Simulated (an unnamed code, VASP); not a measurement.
# Cross-check of GaN between VASP and the unnamed code

One calculation is typed for both programs; each brings its own data sets. How far apart do they land? The cell is taken from a series of runs on this material, whose earlier steps may have relaxed, scaled, displaced or heated it; both programs get it as it stands.

Calculated with the unnamed code; plane waves, with VASP 6.6.1 beside it; PBE.

## Step 1: Starting point

It takes space group Imm2 (No. 44, orthorhombic). The conventional cell has a = 3.152 Å, b = 3.212 Å, c = 4.599 Å, α = 90.00°, β = 90.00°, γ = 90.00°. N has 4 Ga at 1.96 to 1.97 Å nearest. Nearest to Ga lie 4 N at 1.96 to 1.97 Å. Farther neighbours and most contacts between anions are not listed.

As a file:

```cif
data_structure
_symmetry_space_group_name_H-M 'P 1'
_symmetry_Int_Tables_number 1
_cell_length_a 3.2171
_cell_length_b 3.2171
_cell_length_c 3.1522
_cell_angle_alpha 60.666
_cell_angle_beta 60.666
_cell_angle_gamma 59.891
_cell_volume 23.28
loop_
_atom_site_label
_atom_site_type_symbol
_atom_site_fract_x
_atom_site_fract_y
_atom_site_fract_z
_atom_site_occupancy
N1 N 0.25133 0.25133 0.24867 1
Ga2 Ga 0.99867 0.99867 0.00133 1
```

## Step 2: VASP: zone-centre phonons, PBE

Second derivatives magnify differences that forces hide, and they need a tight electronic threshold.

Lines of VASP's logs that name or quote its potential files are left out.

Input file INCAR:

```
SYSTEM = GaN
PREC = Accurate
ENCUT = 600
EDIFF = 1E-08
NELM = 120
ISMEAR = 0
SIGMA = 0.01
LREAL = .FALSE.
ALGO = Normal
GGA = PE
NBANDS = 15
LORBIT = 11
LWAVE = .FALSE.
LCHARG = .FALSE.
ISIF = 2
IBRION = 8
LASPH = .TRUE.
GGA_COMPAT = .FALSE.
EFERMI = MIDGAP
KPAR = 2
```

Input file POSCAR:

```
GaN
1.0
   -0.0210962160      2.2500220510      2.2993376040
    2.2500220510     -0.0210962160      2.2993376040
    2.2289258350      2.2289258350      0.0000000000
N Ga
1 1
Direct
    0.2513318719      0.2513318719      0.2486681281
    0.9986681281      0.9986681281      0.0013318719
```

Input file KPOINTS:

```
Automatic mesh
0
Gamma
16 16 16
0 0 0
```

The projector-augmented-wave data sets are N and Ga_d (PBE family, release 64).

Started as:

```bash
$ mpirun -np 2 vasp_std
```

Numbers of over 12 decimals in the logs are rounded to 6 here.

Log:

```text
[banner, memory and clock lines left out]
running    2 mpi-ranks, on    1 nodes
 distrk:  each k-point on    1 cores,    2 groups
 distr:  one band on    1 cores,    1 groups

 POSCAR found type information on POSCAR N Ga
 POSCAR found :  2 types and       2 ions
 LDA part: xc-table for (Slater+PW92), standard interpolation
 POSCAR, INCAR and KPOINTS ok, starting setup
 FFT: planning ... GRIDC
 FFT: planning ... GRID_SOFT
 FFT: planning ... GRID
 WAVECAR not read
 entering main loop
       N       E                     dE             d eps       ncg     rms          rms(c)
DAV:   1     0.921223886535E+02    0.92122E+02   -0.10266E+04 20403   0.233E+03
DAV:   2    -0.690279639543E+01   -0.99025E+02   -0.92132E+02 21178   0.368E+02
DAV:   3    -0.140228998082E+02   -0.71201E+01   -0.70810E+01 21115   0.838E+01
DAV:   4    -0.141199836175E+02   -0.97084E-01   -0.97052E-01 23863   0.106E+01
DAV:   5    -0.141212256607E+02   -0.12420E-02   -0.12420E-02 22126   0.108E+00    0.765E+00
DAV:   6    -0.121464492093E+02    0.19748E+01   -0.52170E+00 28079   0.423E+01    0.267E+00
DAV:   7    -0.121540239322E+02   -0.75747E-02   -0.32729E-01 20849   0.716E+00    0.174E+00
DAV:   8    -0.121507669051E+02    0.32570E-02   -0.63881E-02 21171   0.365E+00    0.782E-01
DAV:   9    -0.121464702834E+02    0.42966E-02   -0.15973E-02 28315   0.302E+00    0.202E-01
DAV:  10    -0.121468174124E+02   -0.34713E-03   -0.15461E-03 21347   0.585E-01    0.901E-02
DAV:  11    -0.121467418360E+02    0.75576E-04   -0.27408E-04 27924   0.277E-01    0.104E-02
DAV:  12    -0.121467480717E+02   -0.62357E-05   -0.28195E-05 21657   0.668E-02    0.868E-03
DAV:  13    -0.121467479277E+02    0.14403E-06   -0.14796E-06 24097   0.132E-02    0.228E-03
DAV:  14    -0.121467478645E+02    0.63136E-07   -0.67874E-08 24155   0.293E-03    0.543E-04
DAV:  15    -0.121467478589E+02    0.56493E-08   -0.44995E-09 17603   0.667E-04
   1 F= -.12146748E+02 E0= -.12146748E+02  d E =0.000000E+00
 Linear response reoptimize wavefunctions to high precision
DAV:   1    -0.121467478679E+02   -0.90458E-08   -0.42940E-10 14950   0.318E-04
DAV:   2    -0.121467478679E+02   -0.36380E-11   -0.13670E-10 12031   0.132E-04
 Linear response DOF=           4
 Linear response progress:
  Degree of freedom:   1/  4
       N       E                     dE             d eps       ncg     rms          rms(c)
RMM:   1    -0.236211575052E+00   -0.23621E+00    0.13109E-01148082   0.388E+00
RMM:   2    -0.230340444897E+00    0.58711E-02   -0.88589E-03109077   0.104E+00    0.135E-01
RMM:   3    -0.231553821276E+00   -0.12134E-02   -0.13339E-03121177   0.319E-01    0.681E-02
RMM:   4    -0.232932713388E+00   -0.13789E-02   -0.32234E-04116922   0.132E-01    0.190E-02
RMM:   5    -0.233090699040E+00   -0.15799E-03   -0.16312E-05123900   0.398E-02    0.405E-03
RMM:   6    -0.233004533268E+00    0.86166E-04   -0.11937E-06117298   0.103E-02    0.165E-03
RMM:   7    -0.232979543641E+00    0.24990E-04   -0.10465E-07123705   0.306E-03    0.882E-05
RMM:   8    -0.232981143830E+00   -0.16002E-05   -0.77263E-09121424   0.698E-04    0.417E-05
RMM:   9    -0.232980810270E+00    0.33356E-06   -0.46040E-10123278   0.220E-04    0.560E-06
RMM:  10    -0.232980760182E+00    0.50088E-07   -0.20486E-10124485   0.726E-05    0.359E-06
RMM:  11    -0.232980799637E+00   -0.39455E-07   -0.35222E-10124724   0.313E-05    0.605E-07
RMM:  12    -0.232980803318E+00   -0.36808E-08   -0.13676E-10113232   0.180E-05    0.220E-07
 first order change of Fermi-energy   0.17965E-03
 force on displaced ion       1 direction 1 : -11.533  -0.234   0.000
 Linear response progress:
  Degree of freedom:   2/  4
       N       E                     dE             d eps       ncg     rms          rms(c)
RMM:   1    -0.236118135994E+00   -0.23612E+00    0.13495E-01 43852   0.392E+00
RMM:   2    -0.230203712666E+00    0.59144E-02   -0.90276E-03 32940   0.103E+00    0.136E-01
RMM:   3    -0.231400261411E+00   -0.11965E-02   -0.13340E-03 36458   0.317E-01    0.685E-02
RMM:   4    -0.232777810930E+00   -0.13775E-02   -0.33638E-04 35238   0.134E-01    0.189E-02
RMM:   5    -0.232921309652E+00   -0.14350E-03   -0.16175E-05 37512   0.399E-02    0.372E-03
RMM:   6    -0.232840878733E+00    0.80431E-04   -0.11787E-06 35596   0.102E-02    0.158E-03
RMM:   7    -0.232817572405E+00    0.23306E-04   -0.10320E-07 37454   0.300E-03    0.114E-04
RMM:   8    -0.232818553658E+00   -0.98125E-06   -0.10705E-08 36713   0.705E-04    0.416E-05
RMM:   9    -0.232818605867E+00   -0.52208E-07   -0.11191E-09 37624   0.218E-04    0.211E-05
RMM:  10    -0.232818325896E+00    0.27997E-06   -0.10723E-09 36009   0.824E-05    0.357E-06
RMM:  11    -0.232818341081E+00   -0.15185E-07   -0.10595E-09 38036   0.339E-05    0.159E-06
RMM:  12    -0.232818367689E+00   -0.26608E-07   -0.10494E-09 35937   0.197E-05    0.315E-07
RMM:  13    -0.232818368191E+00   -0.50188E-09   -0.10587E-09 29585   0.149E-05    0.163E-07
 first order change of Fermi-energy   0.94570E+00
 force on displaced ion       1 direction 3 :  -0.000  -0.000 -11.818
 Linear response progress:
  Degree of freedom:   3/  4
       N       E                     dE             d eps       ncg     rms          rms(c)
RMM:   1    -0.160675417172E+00   -0.16068E+00    0.22600E-01 78669   0.879E+00
RMM:   2    -0.159106222674E+00    0.15692E-02   -0.32732E-02121814   0.168E+00    0.526E-02
RMM:   3    -0.159264335339E+00   -0.15811E-03   -0.22755E-03122792   0.400E-01    0.326E-02
RMM:   4    -0.158860534791E+00    0.40380E-03   -0.17686E-04128838   0.122E-01    0.347E-03
RMM:   5    -0.158867520473E+00   -0.69857E-05   -0.14239E-05133330   0.362E-02    0.216E-03
RMM:   6    -0.158870858160E+00   -0.33377E-05   -0.14547E-06130867   0.123E-02    0.392E-04
RMM:   7    -0.158871263305E+00   -0.40515E-06   -0.31426E-07135875   0.428E-03    0.336E-04
RMM:   8    -0.158872662440E+00   -0.13991E-05    0.63290E-09129214   0.167E-03    0.469E-05
RMM:   9    -0.158872781860E+00   -0.11942E-06    0.38759E-08135772   0.609E-04    0.191E-05
RMM:  10    -0.158872901903E+00   -0.12004E-06    0.94850E-09134059   0.248E-04    0.304E-06
RMM:  11    -0.158872911050E+00   -0.91470E-08    0.30973E-09133911   0.104E-04    0.249E-06
 first order change of Fermi-energy  -0.17077E-04
 force on displaced ion       2 direction 1 : -11.529  -0.241  -0.000
 Linear response progress:
  Degree of freedom:   4/  4
       N       E                     dE             d eps       ncg     rms          rms(c)
RMM:   1    -0.161109263482E+00   -0.16111E+00    0.20780E-01 23769   0.870E+00
RMM:   2    -0.159295489068E+00    0.18138E-02   -0.31804E-02 36386   0.166E+00    0.532E-02
RMM:   3    -0.159466511285E+00   -0.17102E-03   -0.24784E-03 36991   0.406E-01    0.329E-02
RMM:   4    -0.159084493260E+00    0.38202E-03   -0.19164E-04 38423   0.121E-01    0.399E-03
RMM:   5    -0.159075774451E+00    0.87188E-05   -0.15632E-05 40202   0.361E-02    0.224E-03
RMM:   6    -0.159079761070E+00   -0.39866E-05   -0.16303E-06 39226   0.120E-02    0.455E-04
RMM:   7    -0.159080383477E+00   -0.62241E-06   -0.25500E-07 40774   0.418E-03    0.301E-04
RMM:   8    -0.159082239779E+00   -0.18563E-05   -0.57172E-08 38790   0.158E-03    0.306E-05
RMM:   9    -0.159082210992E+00    0.28787E-07   -0.96216E-09 40204   0.609E-04    0.185E-05
RMM:  10    -0.159082287562E+00   -0.76570E-07    0.57686E-09 40062   0.239E-04    0.510E-06
RMM:  11    -0.159082280825E+00    0.67377E-08    0.17480E-09 39600   0.957E-05    0.140E-06
 first order change of Fermi-energy  -0.94447E+00
 force on displaced ion       2 direction 3 :  -0.000  -0.000 -11.820
 Linear response finished
```

From OUTCAR (step 2):

```text
ion  position               nearest neighbor table
   1  0.251  0.251  0.249-   2 1.96   2 1.96   2 1.97   2 1.97
   2  0.999  0.999  0.001-   1 1.96   1 1.96   1 1.97   1 1.97

  LATTYP: Found a body centered orthorhombic cell.
 ALAT       =     3.1521771454
 B/A-ratio  =     1.0189294912
 C/A-ratio  =     1.4588885700

 Subroutine GETGRP returns: Found  4 space group operations
 (whereof  4 operations were pure point group operations)

The static configuration has the point symmetry C_2v.

 Found    621 irreducible k-points:

   k-points           NKPTS =    621   k-points in BZ     NKDIM =    621   number of bands    NBANDS=     15

   dimension x,y,z NGX =    28 NGY =   28 NGZ =   28
   dimension x,y,z NGXF=    56 NGYF=   56 NGZF=   56

   ENCUT  =  600.0 eV  44.10 Ry    6.64 a.u.   6.43  6.43  6.30*2*pi/ulx,y,z

   NELECT =      18.0000    total number of electrons

 k-points in reciprocal lattice and weights: Automatic mesh
   0.00000000  0.00000000  0.00000000       0.000
   0.06250000  0.00000000  0.00000000       0.001
   0.12500000  0.00000000  0.00000000       0.001
   0.18750000  0.00000000  0.00000000       0.001
   0.25000000  0.00000000  0.00000000       0.001
   0.31250000  0.00000000  0.00000000       0.001
   0.37500000  0.00000000  0.00000000       0.001
   0.43750000  0.00000000  0.00000000       0.001
   0.50000000  0.00000000  0.00000000       0.000
[...]
0.25000000  0.25000000  0.50000000       0.000
  -0.25000000  0.25000000  0.50000000       0.000

 average (electrostatic) potential at core
       1 -62.2524       2 -63.7094

  Total        0.3925193      0.3925193     -0.0163609      0.4084160      0.0000000      0.0000000
  in kB       27.0149055     27.0149055     -1.1260309     28.1089873      0.0000000      0.0000000
  external PRESSURE =      17.6345934 kB  Pullay stress =       0.0000000 kB

  energy-cutoff  :      600.00
  volume of cell :       23.28
      direct lattice vectors                 reciprocal lattice vectors
    -0.021096216  2.250022051  2.299337604    -0.220155862  0.220155862  0.217453931
     2.250022051 -0.021096216  2.299337604     0.220155862 -0.220155862  0.217453931
     2.228925835  2.228925835  0.000000000     0.224323301  0.224323301 -0.217453931

 POSITION                                       TOTAL-FORCE (eV/Angst)
 -----------------------------------------------------------------------------------
      1.11446      1.11446      1.15579         0.000000      0.000000     -0.001121
      2.22893      2.22893      4.59255         0.000000      0.000000      0.001121
 -----------------------------------------------------------------------------------
    total drift:                               -0.000000     -0.000000     -0.000147

 Eigenvectors and eigenvalues of the dynamical matrix
 ----------------------------------------------------

   1 f  =   15.739453 THz    98.893900 2PiTHz  525.011642 cm-1    65.093118 meV
             X         Y         Z           dx          dy          dz
      1.114463  1.114463  1.155794    -0.000000   -0.000000   -0.912550
      2.228926  2.228926  4.592550     0.000000    0.000000    0.408965

   2 f  =   15.705544 THz    98.680842 2PiTHz  523.880549 cm-1    64.952881 meV
             X         Y         Z           dx          dy          dz
      1.114463  1.114463  1.155794     0.645265    0.645265   -0.000000
      2.228926  2.228926  4.592550    -0.289193   -0.289193    0.000000

   3 f  =   15.388828 THz    96.690859 2PiTHz  513.316054 cm-1    63.643051 meV
             X         Y         Z           dx          dy          dz
      1.114463  1.114463  1.155794    -0.645338    0.645338    0.000000
      2.228926  2.228926  4.592550     0.289030   -0.289030    0.000000

   4 f/i=    0.000511 THz     0.003213 2PiTHz    0.017058 cm-1     0.002115 meV
             X         Y         Z           dx          dy          dz
      1.114463  1.114463  1.155794    -0.000000   -0.000000   -0.408965
      2.228926  2.228926  4.592550     0.000000    0.000000   -0.912550

   5 f/i=    0.000787 THz     0.004947 2PiTHz    0.026263 cm-1     0.003256 meV
             X         Y         Z           dx          dy          dz
      1.114463  1.114463  1.155794    -0.289193   -0.289193    0.000000
      2.228926  2.228926  4.592550    -0.645265   -0.645265    0.000000

   6 f/i=    0.003111 THz     0.019546 2PiTHz    0.103765 cm-1     0.012865 meV
             X         Y         Z           dx          dy          dz
      1.114463  1.114463  1.155794    -0.289030    0.289030   -0.000000
      2.228926  2.228926  4.592550    -0.645338    0.645338    0.000000

 ELASTIC MODULI CONTR FROM IONIC RELAXATION (kBar)
 Direction    XX          YY          ZZ          XY          YZ          ZX
 --------------------------------------------------------------------------------
 XX          -1.5864     -1.5864     -2.1369    -22.6674     -0.0000     -0.0000
 YY          -1.5864     -1.5864     -2.1369    -22.6674     -0.0000     -0.0000
 ZZ          -2.1369     -2.1369     -2.8783    -30.5325     -0.0000     -0.0000
 XY         -22.6674    -22.6674    -30.5325   -323.8817     -0.0000     -0.0000
 YZ          -0.0000     -0.0000     -0.0000     -0.0000   -313.7884    -39.0646
 ZX          -0.0000     -0.0000     -0.0000     -0.0000    -39.0646   -309.5103
 --------------------------------------------------------------------------------
```

[end of part 1 of 2]

[Lines on the potential files, build, host, timing and source positions are cut from VASP's logs without a mark.]

[Logs are printed without paths, hosts, clocks, repeated set-up lines and the standing remarks that a program may print on its own settings, such as how far it seeks lower states.]

[Hosts, paths, dates, database ids (printed as entryN), source tags and the programs' standing remarks are cut or masked in the printed files.]

[VASP runs that did not converge can be left out without a line of their own.]
